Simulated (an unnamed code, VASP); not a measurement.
# Cross-check of CaF2 (Fluorite) between VASP and the unnamed code

Wanted: the spread between two codes on one cell, functional and k mesh. The cell is taken from a series of runs on this material, whose earlier steps may have relaxed, scaled, displaced or heated it; both programs get it as it stands.

Calculated with the unnamed code; plane waves, with VASP 6.6.1 beside it; PBE.

### 1. The starting structure

Symmetry: Fm-3m, No. 225, cubic system. Conventional cell: a = 5.425 Å, b = 5.425 Å, c = 5.425 Å, α = 90.00°, β = 90.00°, γ = 90.00°. Nearest to Ca lie 8 F at 2.35 Å. F has 4 Ca at 2.35 Å nearest. Farther neighbours and most contacts between anions are not listed.

### 2. VASP: single point, PBE, pair 1

A single point takes one fixed geometry, so differences don't come from the geometry; what else differs is listed under the comparison.

Lines of VASP's logs that name or quote its potential files are left out.

INCAR reads:

```
SYSTEM = CaF2
PREC = Accurate
ENCUT = 520
EDIFF = 1E-06
NELM = 120
ISMEAR = 0
SIGMA = 0.01
LREAL = .FALSE.
ALGO = Normal
GGA = PE
NBANDS = 18
LORBIT = 11
LWAVE = .FALSE.
LCHARG = .FALSE.
ISIF = 2
LASPH = .TRUE.
GGA_COMPAT = .FALSE.
EFERMI = MIDGAP
KPAR = 2
```

POSCAR reads:

```
CaF2
1.0
    0.0000000000      2.7126705887      2.7126705887
    2.7126705887      0.0000000000      2.7126705887
    2.7126705887      2.7126705887      0.0000000000
Ca F
1 2
Direct
    0.0000000000      0.0000000000      0.0000000000
    0.7500000000      0.7500000000      0.7500000000
    0.2500000000      0.2500000000      0.2500000000
```

KPOINTS reads:

```
Automatic mesh
0
Gamma
8 8 8
0 0 0
```

PAW data sets: Ca_sv and F (PBE family, release 64).

Command:

```
mpirun -np 2 vasp_std
```

Numbers of over 12 decimals in the logs are rounded to 6 here.

The log of the run:

```text
[banner, memory and clock lines left out]
running    2 mpi-ranks, on    1 nodes
 distrk:  each k-point on    1 cores,    2 groups
 distr:  one band on    1 cores,    1 groups

 POSCAR found type information on POSCAR CaF
 POSCAR found :  2 types and       3 ions
 LDA part: xc-table for (Slater+PW92), standard interpolation
 POSCAR, INCAR and KPOINTS ok, starting setup
 FFT: planning ... GRIDC
 FFT: planning ... GRID_SOFT
 FFT: planning ... GRID
 WAVECAR not read
 entering main loop
       N       E                     dE             d eps       ncg     rms          rms(c)
DAV:   1     0.219503708794E+03    0.21950E+03   -0.13787E+04  1044   0.137E+03
DAV:   2    -0.755745632475E+01   -0.22706E+03   -0.22050E+03  1280   0.367E+02
DAV:   3    -0.181891936552E+02   -0.10632E+02   -0.10601E+02  1146   0.850E+01
DAV:   4    -0.186071795887E+02   -0.41799E+00   -0.41765E+00  1732   0.129E+01
DAV:   5    -0.186109803971E+02   -0.38008E-02   -0.38004E-02  1144   0.134E+00    0.801E+00
DAV:   6    -0.172850798723E+02    0.13259E+01   -0.59709E+00  1084   0.170E+01    0.302E+00
DAV:   7    -0.172870457070E+02   -0.19658E-02   -0.15250E-01  1258   0.359E+00    0.168E+00
DAV:   8    -0.173056935371E+02   -0.18648E-01   -0.37758E-02  1190   0.213E+00    0.185E-01
DAV:   9    -0.173090110386E+02   -0.33175E-02   -0.74066E-03  1286   0.636E-01    0.134E-01
DAV:  10    -0.173097524629E+02   -0.74142E-03   -0.13214E-03  1132   0.282E-01    0.210E-02
DAV:  11    -0.173097808421E+02   -0.28379E-04   -0.69398E-05  1356   0.693E-02    0.128E-02
DAV:  12    -0.173097853911E+02   -0.45490E-05   -0.15744E-05  1336   0.385E-02    0.338E-03
DAV:  13    -0.173097853165E+02    0.74563E-07   -0.39132E-06  1312   0.168E-02
   1 F= -.17309785E+02 E0= -.17309785E+02  d E =0.000000E+00
```

From OUTCAR (step 2):

```text
ion  position               nearest neighbor table
   1  0.000  0.000  0.000-   2 2.35   2 2.35   2 2.35   2 2.35   3 2.35   3 2.35   3 2.35   3 2.35

  LATTYP: Found a face centered cubic cell.
 ALAT       =     5.4253411774

 Subroutine GETGRP returns: Found 48 space group operations
 (whereof 48 operations were pure point group operations)

The static configuration has the point symmetry O_h .

 Found     29 irreducible k-points:

   k-points           NKPTS =     29   k-points in BZ     NKDIM =     29   number of bands    NBANDS=     18

   dimension x,y,z NGX =    30 NGY =   30 NGZ =   30
   dimension x,y,z NGXF=    60 NGYF=   60 NGZF=   60

   ENCUT  =  520.0 eV  38.22 Ry    6.18 a.u.   7.13  7.13  7.13*2*pi/ulx,y,z

   NELECT =      24.0000    total number of electrons

 k-points in reciprocal lattice and weights: Automatic mesh
   0.00000000  0.00000000  0.00000000       0.002
   0.12500000  0.00000000  0.00000000       0.016
   0.25000000  0.00000000  0.00000000       0.016
   0.37500000  0.00000000  0.00000000       0.016
   0.50000000  0.00000000  0.00000000       0.008
   0.12500000  0.12500000  0.00000000       0.012
   0.25000000  0.12500000  0.00000000       0.047
   0.37500000  0.12500000  0.00000000       0.047
   0.50000000  0.12500000  0.00000000       0.047
[...]
-0.37500000  0.50000000  0.12500000       0.023
  -0.25000000  0.50000000  0.25000000       0.012

 average (electrostatic) potential at core
       1 -45.6063       2 -76.7502       3 -76.7502

 E-fermi :   2.8403

 k-point     1 :       0.0000    0.0000    0.0000
  band No.  band energies     occupation
    ...
      8      -3.0329      2.00000
      9      -3.0329      2.00000
     10      -1.1186      2.00000
     11      -1.1186      2.00000
     12      -1.1186      2.00000
     13       6.5396      0.00000
     14       8.3850      0.00000
     15       8.3850      0.00000
     16      10.5276      0.00000
     17      10.5276      0.00000
    ...

 k-point     2 :       0.1250    0.0000    0.0000
  band No.  band energies     occupation
    ...
      8      -2.9602      2.00000
      9      -2.8990      2.00000
     10      -1.3034      2.00000
     11      -1.1920      2.00000
     12      -1.1920      2.00000
     13       6.9435      0.00000
     14       8.4198      0.00000
     15       8.4198      0.00000
     16      10.3738      0.00000
     17      10.4854      0.00000
    ...

 k-point     3 :       0.2500    0.0000    0.0000
  band No.  band energies     occupation
    ...
      8      -2.7697      2.00000
      9      -2.5819      2.00000
     10      -1.6910      2.00000
     11      -1.3782      2.00000
     12      -1.3782      2.00000
     13       7.8505      0.00000
     14       8.5019      0.00000
     15       8.5019      0.00000
     16      10.1309      0.00000
     17      10.3837      0.00000
    ...

  Total        1.1038326      1.1038326      1.1038326      0.0000000     -0.0000000      0.0000000
  in kB       44.2988675     44.2988675     44.2988675      0.0000000     -0.0000000      0.0000000
  external PRESSURE =      44.2988675 kB  Pullay stress =       0.0000000 kB

  energy-cutoff  :      520.00
  volume of cell :       39.92
      direct lattice vectors                 reciprocal lattice vectors
     0.000000000  2.712670589  2.712670589    -0.184320205  0.184320205  0.184320205
     2.712670589  0.000000000  2.712670589     0.184320205 -0.184320205  0.184320205
     2.712670589  2.712670589  0.000000000     0.184320205  0.184320205 -0.184320205

 POSITION                                       TOTAL-FORCE (eV/Angst)
 -----------------------------------------------------------------------------------
      0.00000      0.00000      0.00000        -0.000000      0.000000     -0.000000
      4.06901      4.06901      4.06901        -0.000000     -0.000000     -0.000000
      1.35634      1.35634      1.35634         0.000000      0.000000      0.000000
 -----------------------------------------------------------------------------------
    total drift:                                0.000000     -0.000000      0.000000

  FREE ENERGIE OF THE ION-ELECTRON SYSTEM (eV)
  ---------------------------------------------------
  free  energy   TOTEN  =       -17.3097853165 eV

  energy  without entropy=      -17.3097853165  energy(sigma->0) =      -17.30978532

 total charge
# of ion       s       p       d       tot
------------------------------------------
    1        2.022   5.873   0.225   8.121
    2        1.734   4.395   0.000   6.129
    3        1.734   4.395   0.000   6.129
--------------------------------------------------
tot          5.490  14.664   0.225  20.379

[... 3 further parts left out ...]
```

The run ends at a pressure of 4.43 GPa.

### 3. The unnamed code: single point, PBE, pair 1

The unnamed code runs on its default PAW (the set named soft_2) files.

The same cell, functional and mesh now go to the unnamed code, which takes its cutoff from its data sets.

input.yaml reads:

```yaml
crystal:
  lattice:
    - [0.0, 2.7126705887, 2.7126705887]
    - [2.7126705887, 0.0, 2.7126705887]
    - [2.7126705887, 2.7126705887, 0.0]
  atoms:
    - { symbol: Ca, position: [0.0, 0.0, 0.0] }
    - { symbol: F, position: [0.75, 0.75, 0.75] }
    - { symbol: F, position: [0.25, 0.25, 0.25] }
kpoints:
  mp_grid: { grid: [8, 8, 8] }
scf:
  occupations: { method: fixed }
hamiltonian:
  xc: pbe
  pseudopotentials: { kind: paw }
output:
  optics:
    e_range: [0, 14]
    de: 0.05
    sigma: 0.1
    nscf_kmesh: { grid: [8, 8, 8] }
    bands: { spectra_wanted_up_to: 14 }
```

Command:

```
dft run input.yaml --threads 4 --pin off --max-ram 8192MiB --backend cpu --events-out ev --progress --plain --runs-dir out
```

The log of the run:

```text
Engine: dft, aarch64-unknown-linux-gnu
Pseudopotentials: kind: paw
Pseudopotential: Ca, paw, valence charge 10, recommended cutoff 420 eV (normal), Ca.paw
Pseudopotential: F, paw, valence charge 7, recommended cutoff 420 eV (normal), F.paw
Functional definition: PBE
  parameter kappa = 0.804
  parameter beta = 0.066725
  exchange = pbe_x(kappa = kappa, mu = beta*pi^2/3)
  correlation = pbe_c(beta = beta)
Crystal: 3 atoms, lattice volume = 39.923 Å³
Basis set: ecut = 420 eV, 749 PW (Γ)
Bands: 16, of which v1, the nominal top of the filled ones, is band 12 counted from 1 (11 counted from 0)
Symmetry: 48 space group operations
Space group: Fm-3m (ITA 225), of the structure as read, at distance tolerance 3.4e-5 Å
k-points: 29 of 512
Non-local potential: Ca, projectors of the file, l = 0: 3, l = 1: 2, l = 2: 2
Non-local potential: F, projectors of the file, l = 0: 2, l = 1: 2, l = 2: 1
PAW form: soft (Blöchl's): semilocal exchange-correlation on the pseudo side does not see the compensation charge
PAW one-centre angular grid: Ca, 110 points (default); XC on 64 Gauss nodes
PAW one-centre angular grid: F, 110 points (default); XC on 64 Gauss nodes
Initial density: superposition of atomic densities (neutral atoms: chi_scale 0, normalization atom), corrected by the library's trained network
Initial wavefunctions: pseudopotential atomic-orbital guess
Functional: x = pbe(κ = 0.804, μ = 0.219515), c = pbe(β = 0.066725)
SCF iter   1: F=—  HF=-3439.787684 eV  |F-HF|=—  |Δ(HF+E_count)|=         —  Δρ=1.07e-3  dr2=3.12e-4  ethr=1.77e-3  ⟨swp⟩=4.4  Hψ=2349  notcnv=0  defer=28
preconditioner: auto → none  [insulator: Δε(μ)=7.432 eV  Ē_g=18.532 eV  n_scr=14 (ndim 8)  ℏωp=27.6 eV  f_vac=0.112  ε∞_Penn≈3.2]
SCF iter   2: F=—  HF=-3439.788034 eV  |F-HF|=—  |Δ(HF+E_count)|=   3.50e-4  Δρ=1.28e-3  dr2=4.69e-4  ethr=1.30e-6  ⟨swp⟩=2.1  Hψ=1106  notcnv=0  defer=55
SCF iter   3: F=—  HF=-3439.787943 eV  |F-HF|=—  |Δ(HF+E_count)|=   9.07e-5  Δρ=3.92e-4  dr2=4.85e-5  ethr=1.30e-6  ⟨swp⟩=2.0  Hψ=692  notcnv=0  defer=55
SCF iter   4: F=—  HF=-3439.787980 eV  |F-HF|=—  |Δ(HF+E_count)|=   3.70e-5  Δρ=6.52e-5  dr2=9.66e-7  ethr=2.02e-7  ⟨swp⟩=2.0  Hψ=668  notcnv=0  defer=43
SCF iter   5: F=—  HF=-3439.787984 eV  |F-HF|=—  |Δ(HF+E_count)|=   3.90e-6  Δρ=2.63e-5  dr2=2.14e-7  ethr=4.03e-9  ⟨swp⟩=2.0  Hψ=783  notcnv=0  defer=2
SCF iter   6: F=—  HF=-3439.787984 eV  |F-HF|=—  |Δ(HF+E_count)|=   4.20e-8  Δρ=1.20e-5  dr2=4.86e-8  ethr=8.90e-10  ⟨swp⟩=2.2  Hψ=593  notcnv=0  defer=2
SCF iter   7: F=—  HF=-3439.787984 eV  |F-HF|=—  |Δ(HF+E_count)|=   1.22e-8  Δρ=4.59e-6  dr2=7.66e-9  ethr=2.02e-10  ⟨swp⟩=2.1  Hψ=572  notcnv=0  defer=2
SCF iter   8: F=—  HF=-3439.787984 eV  |F-HF|=—  |Δ(HF+E_count)|=   2.25e-9  Δρ=1.70e-6  dr2=1.08e-9  ethr=3.19e-11  ⟨swp⟩=2.4  Hψ=606  notcnv=0  defer=2
SCF iter   9: F=—  HF=-3439.787984 eV  |F-HF|=—  |Δ(HF+E_count)|=  3.36e-10  Δρ=4.92e-7  dr2=9.12e-11  ethr=4.52e-12  ⟨swp⟩=2.3  Hψ=657  notcnv=0  defer=2
SCF iter  10: F=-3439.787984 eV  HF=-3439.787984 eV  |F-HF|=1.36e-12  |Δ(HF+E_count)|=  3.05e-11  Δρ=1.00e-8  dr2=3.13e-14  ethr=1.00e-12  ⟨swp⟩=3.4  Hψ=2030  notcnv=0
SCF 1 converged in 10 iterations: F = -3439.787984 eV  dr2 = 3.13e-14
  greatest PAW one-centre occupation: 0.995 electrons in one spin orbital (limit 2), on the Ca atom at site 0 (counted from 0), in its partial waves of l = 0
NSCF: frozen V_eff on 29 k-points
output.optics: what the bands over the 25 summed would add to eps1, eps2 and the energy-loss function is held between a lower and an upper bound (11 Lanczos steps). eps1, eps2 and their loss function (loss_summed_bands) are given on every row as the summed bands alone make them. Along an axis, on a row where the two bounds hold the loss function to about 1 % of the greater of itself and 0.5 % of |1/eps|, its cell (loss_completed) is given, with the completed eps1 and eps2 that it is formed of (a cell that is left empty reads nan in the table and null in the record). The two bounds hold it so along every axis on all 281 rows up to 14.000 eV. [rest of the remark cut]
SCF converged after 10 iterations
Free energy (F): -3439.787984 eV
Harris-Foulkes:  -3439.787984 eV  (|F-HF|=1.36e-12)
Internal energy: -3439.787984 eV  (E = F + TS)
E sigma→0 (E₀):  -3439.787984 eV
Fermi energy:    3.523317 eV
--- Per-component energies (eV) ---
  E_band       = -181.456443
  E_kinetic    = 694.768091
  E_local      = -1772.273761  (includes V_loc(G=0)·N_el)
  E_nonlocal   = 210.247145
  E_hartree    = 630.843520
  E_xc         = -299.247463
  E_vxc        = -378.892196  (∫ρ·V_xc dr)
  E_paw        = -1259.702506  (= ΣΔE_a)
  E_vpaw       = -196.996867  (= ΣTr[D̂ρ^β])
  E_aug_tail   = 0.004110  (compensation charges beyond the density's cutoff)
  E_ewald      = -1644.427119
  E_smearing   = -0.000000  (= −TS)
  E_closure    = 0.000000  (closes the sum)
  Σ components = -3439.787984   (vs F -3439.787984, Δ=0.00e0)
--- Band table (eV; the first three rows and the last of 29) ---
  k-point 0: bands = [... 8 lower, 1.3577, 3.2652, 3.2652, 3.2652, 10.9460, 12.7741, 12.7741, 14.9116]
  k-point 1: bands = [... 8 lower, 1.4893, 3.0812, 3.1919, 3.1919, 11.3491, 12.8087, 12.8087, 14.7572]
  k-point 2: bands = [... 8 lower, 1.8041, 2.6952, 3.0057, 3.0057, 12.2536, 12.8902, 12.8902, 14.5164]
  k-point 28: bands = [... 8 lower, 2.4623, 2.4623, 3.2367, 3.4303, 12.0383, 13.3734, 13.5852, 13.5852]
```

Run time: 4.4 s. Hardware: 4 threads of Arm Neoverse V1, shared host; peak memory 0.56 GiB.

### 4. Comparison

Known differences besides the potentials themselves: fixed occupations in the unnamed code, narrow Gaussian smearing in VASP; the cutoff is 420 eV in the unnamed code and 520 eV in VASP. Total energies have different zeros and are not compared.

Compared:

| quantity | unnamed code | VASP | difference |
| --- | --- | --- | --- |
| gap on the k mesh (eV) | 7.423 | 7.399 | +0.024 |

A gap on the mesh is an upper bound, since the band edges may lie between its points.

### 5. VASP: single point, PBE, pair 2

With cell and atoms fixed, the geometry can't cause a difference; cores, projectors, grids and the points listed under the comparison can. The cell compared in this pair holds 41.55 Å³, against 39.92 Å³ for the pair before.

INCAR is that of step 2.

POSCAR reads:

```
CaF2
1.0
    0.0000000000      2.7490866198      2.7490866198
    2.7490866198      0.0000000000      2.7490866198
    2.7490866198      2.7490866198      0.0000000000
Ca F
1 2
Direct
    0.0000000000      0.0000000000      0.0000000000
    0.7500000000      0.7500000000      0.7500000000
    0.2500000000      0.2500000000      0.2500000000
```

KPOINTS is that of step 2.

Command:

```
mpirun -np 2 vasp_std
```

The log of the run:

```text
[... set-up lines as in an earlier step ...]
 entering main loop
       N       E                     dE             d eps       ncg     rms          rms(c)
DAV:   1     0.213102610048E+03    0.21310E+03   -0.13644E+04  1044   0.136E+03
DAV:   2    -0.828551403996E+01   -0.22139E+03   -0.21649E+03  1298   0.360E+02
DAV:   3    -0.182640193409E+02   -0.99785E+01   -0.99495E+01  1142   0.816E+01
DAV:   4    -0.186441717069E+02   -0.38015E+00   -0.37988E+00  1720   0.119E+01
[...]
DAV:  11    -0.173388034339E+02   -0.20590E-04   -0.54220E-05  1410   0.637E-02    0.108E-02
DAV:  12    -0.173388097719E+02   -0.63380E-05   -0.15308E-05  1324   0.360E-02    0.448E-03
DAV:  13    -0.173388096045E+02    0.16744E-06   -0.44486E-06  1288   0.173E-02
   1 F= -.17338810E+02 E0= -.17338810E+02  d E =0.000000E+00
```

Hardware: 2 MPI ranks of Intel Xeon Platinum 8375C at 2.90GHz (Ice Lake), shared host.

Parts of OUTCAR (step 5):

```text
  Total        0.2209419      0.2209419      0.2209419     -0.0000000      0.0000000     -0.0000000
  in kB        8.5190948      8.5190948      8.5190948     -0.0000000      0.0000000     -0.0000000
  external PRESSURE =       8.5190948 kB  Pullay stress =       0.0000000 kB

 POSITION                                       TOTAL-FORCE (eV/Angst)
 -----------------------------------------------------------------------------------
      0.00000      0.00000      0.00000        -0.000000     -0.000000     -0.000000
      4.12363      4.12363      4.12363        -0.000000      0.000000     -0.000000
      1.37454      1.37454      1.37454         0.000000     -0.000000      0.000000
 -----------------------------------------------------------------------------------
    total drift:                                0.000000     -0.000000      0.000000

  FREE ENERGIE OF THE ION-ELECTRON SYSTEM (eV)
  ---------------------------------------------------
  free  energy   TOTEN  =       -17.3388096045 eV

  energy  without entropy=      -17.3388096045  energy(sigma->0) =      -17.33880960

[... 1 part as in an earlier step ...]

[... 2 further parts left out ...]
[key lines of the parts left out:]
E-fermi :   2.5073
```

The run ends at a pressure of 0.85 GPa.

[end of part 1 of 2]

[Lines on the potential files, build, host, timing and source positions are cut from VASP's logs without a mark.]

[Logs are printed without paths, hosts, clocks, repeated set-up lines and the standing remarks that a program may print on its own settings, such as how far it seeks lower states.]

[Hosts, paths, dates, database ids (printed as entryN), source tags and the programs' standing remarks are cut or masked in the printed files.]

[VASP runs that did not converge can be left out without a line of their own.]
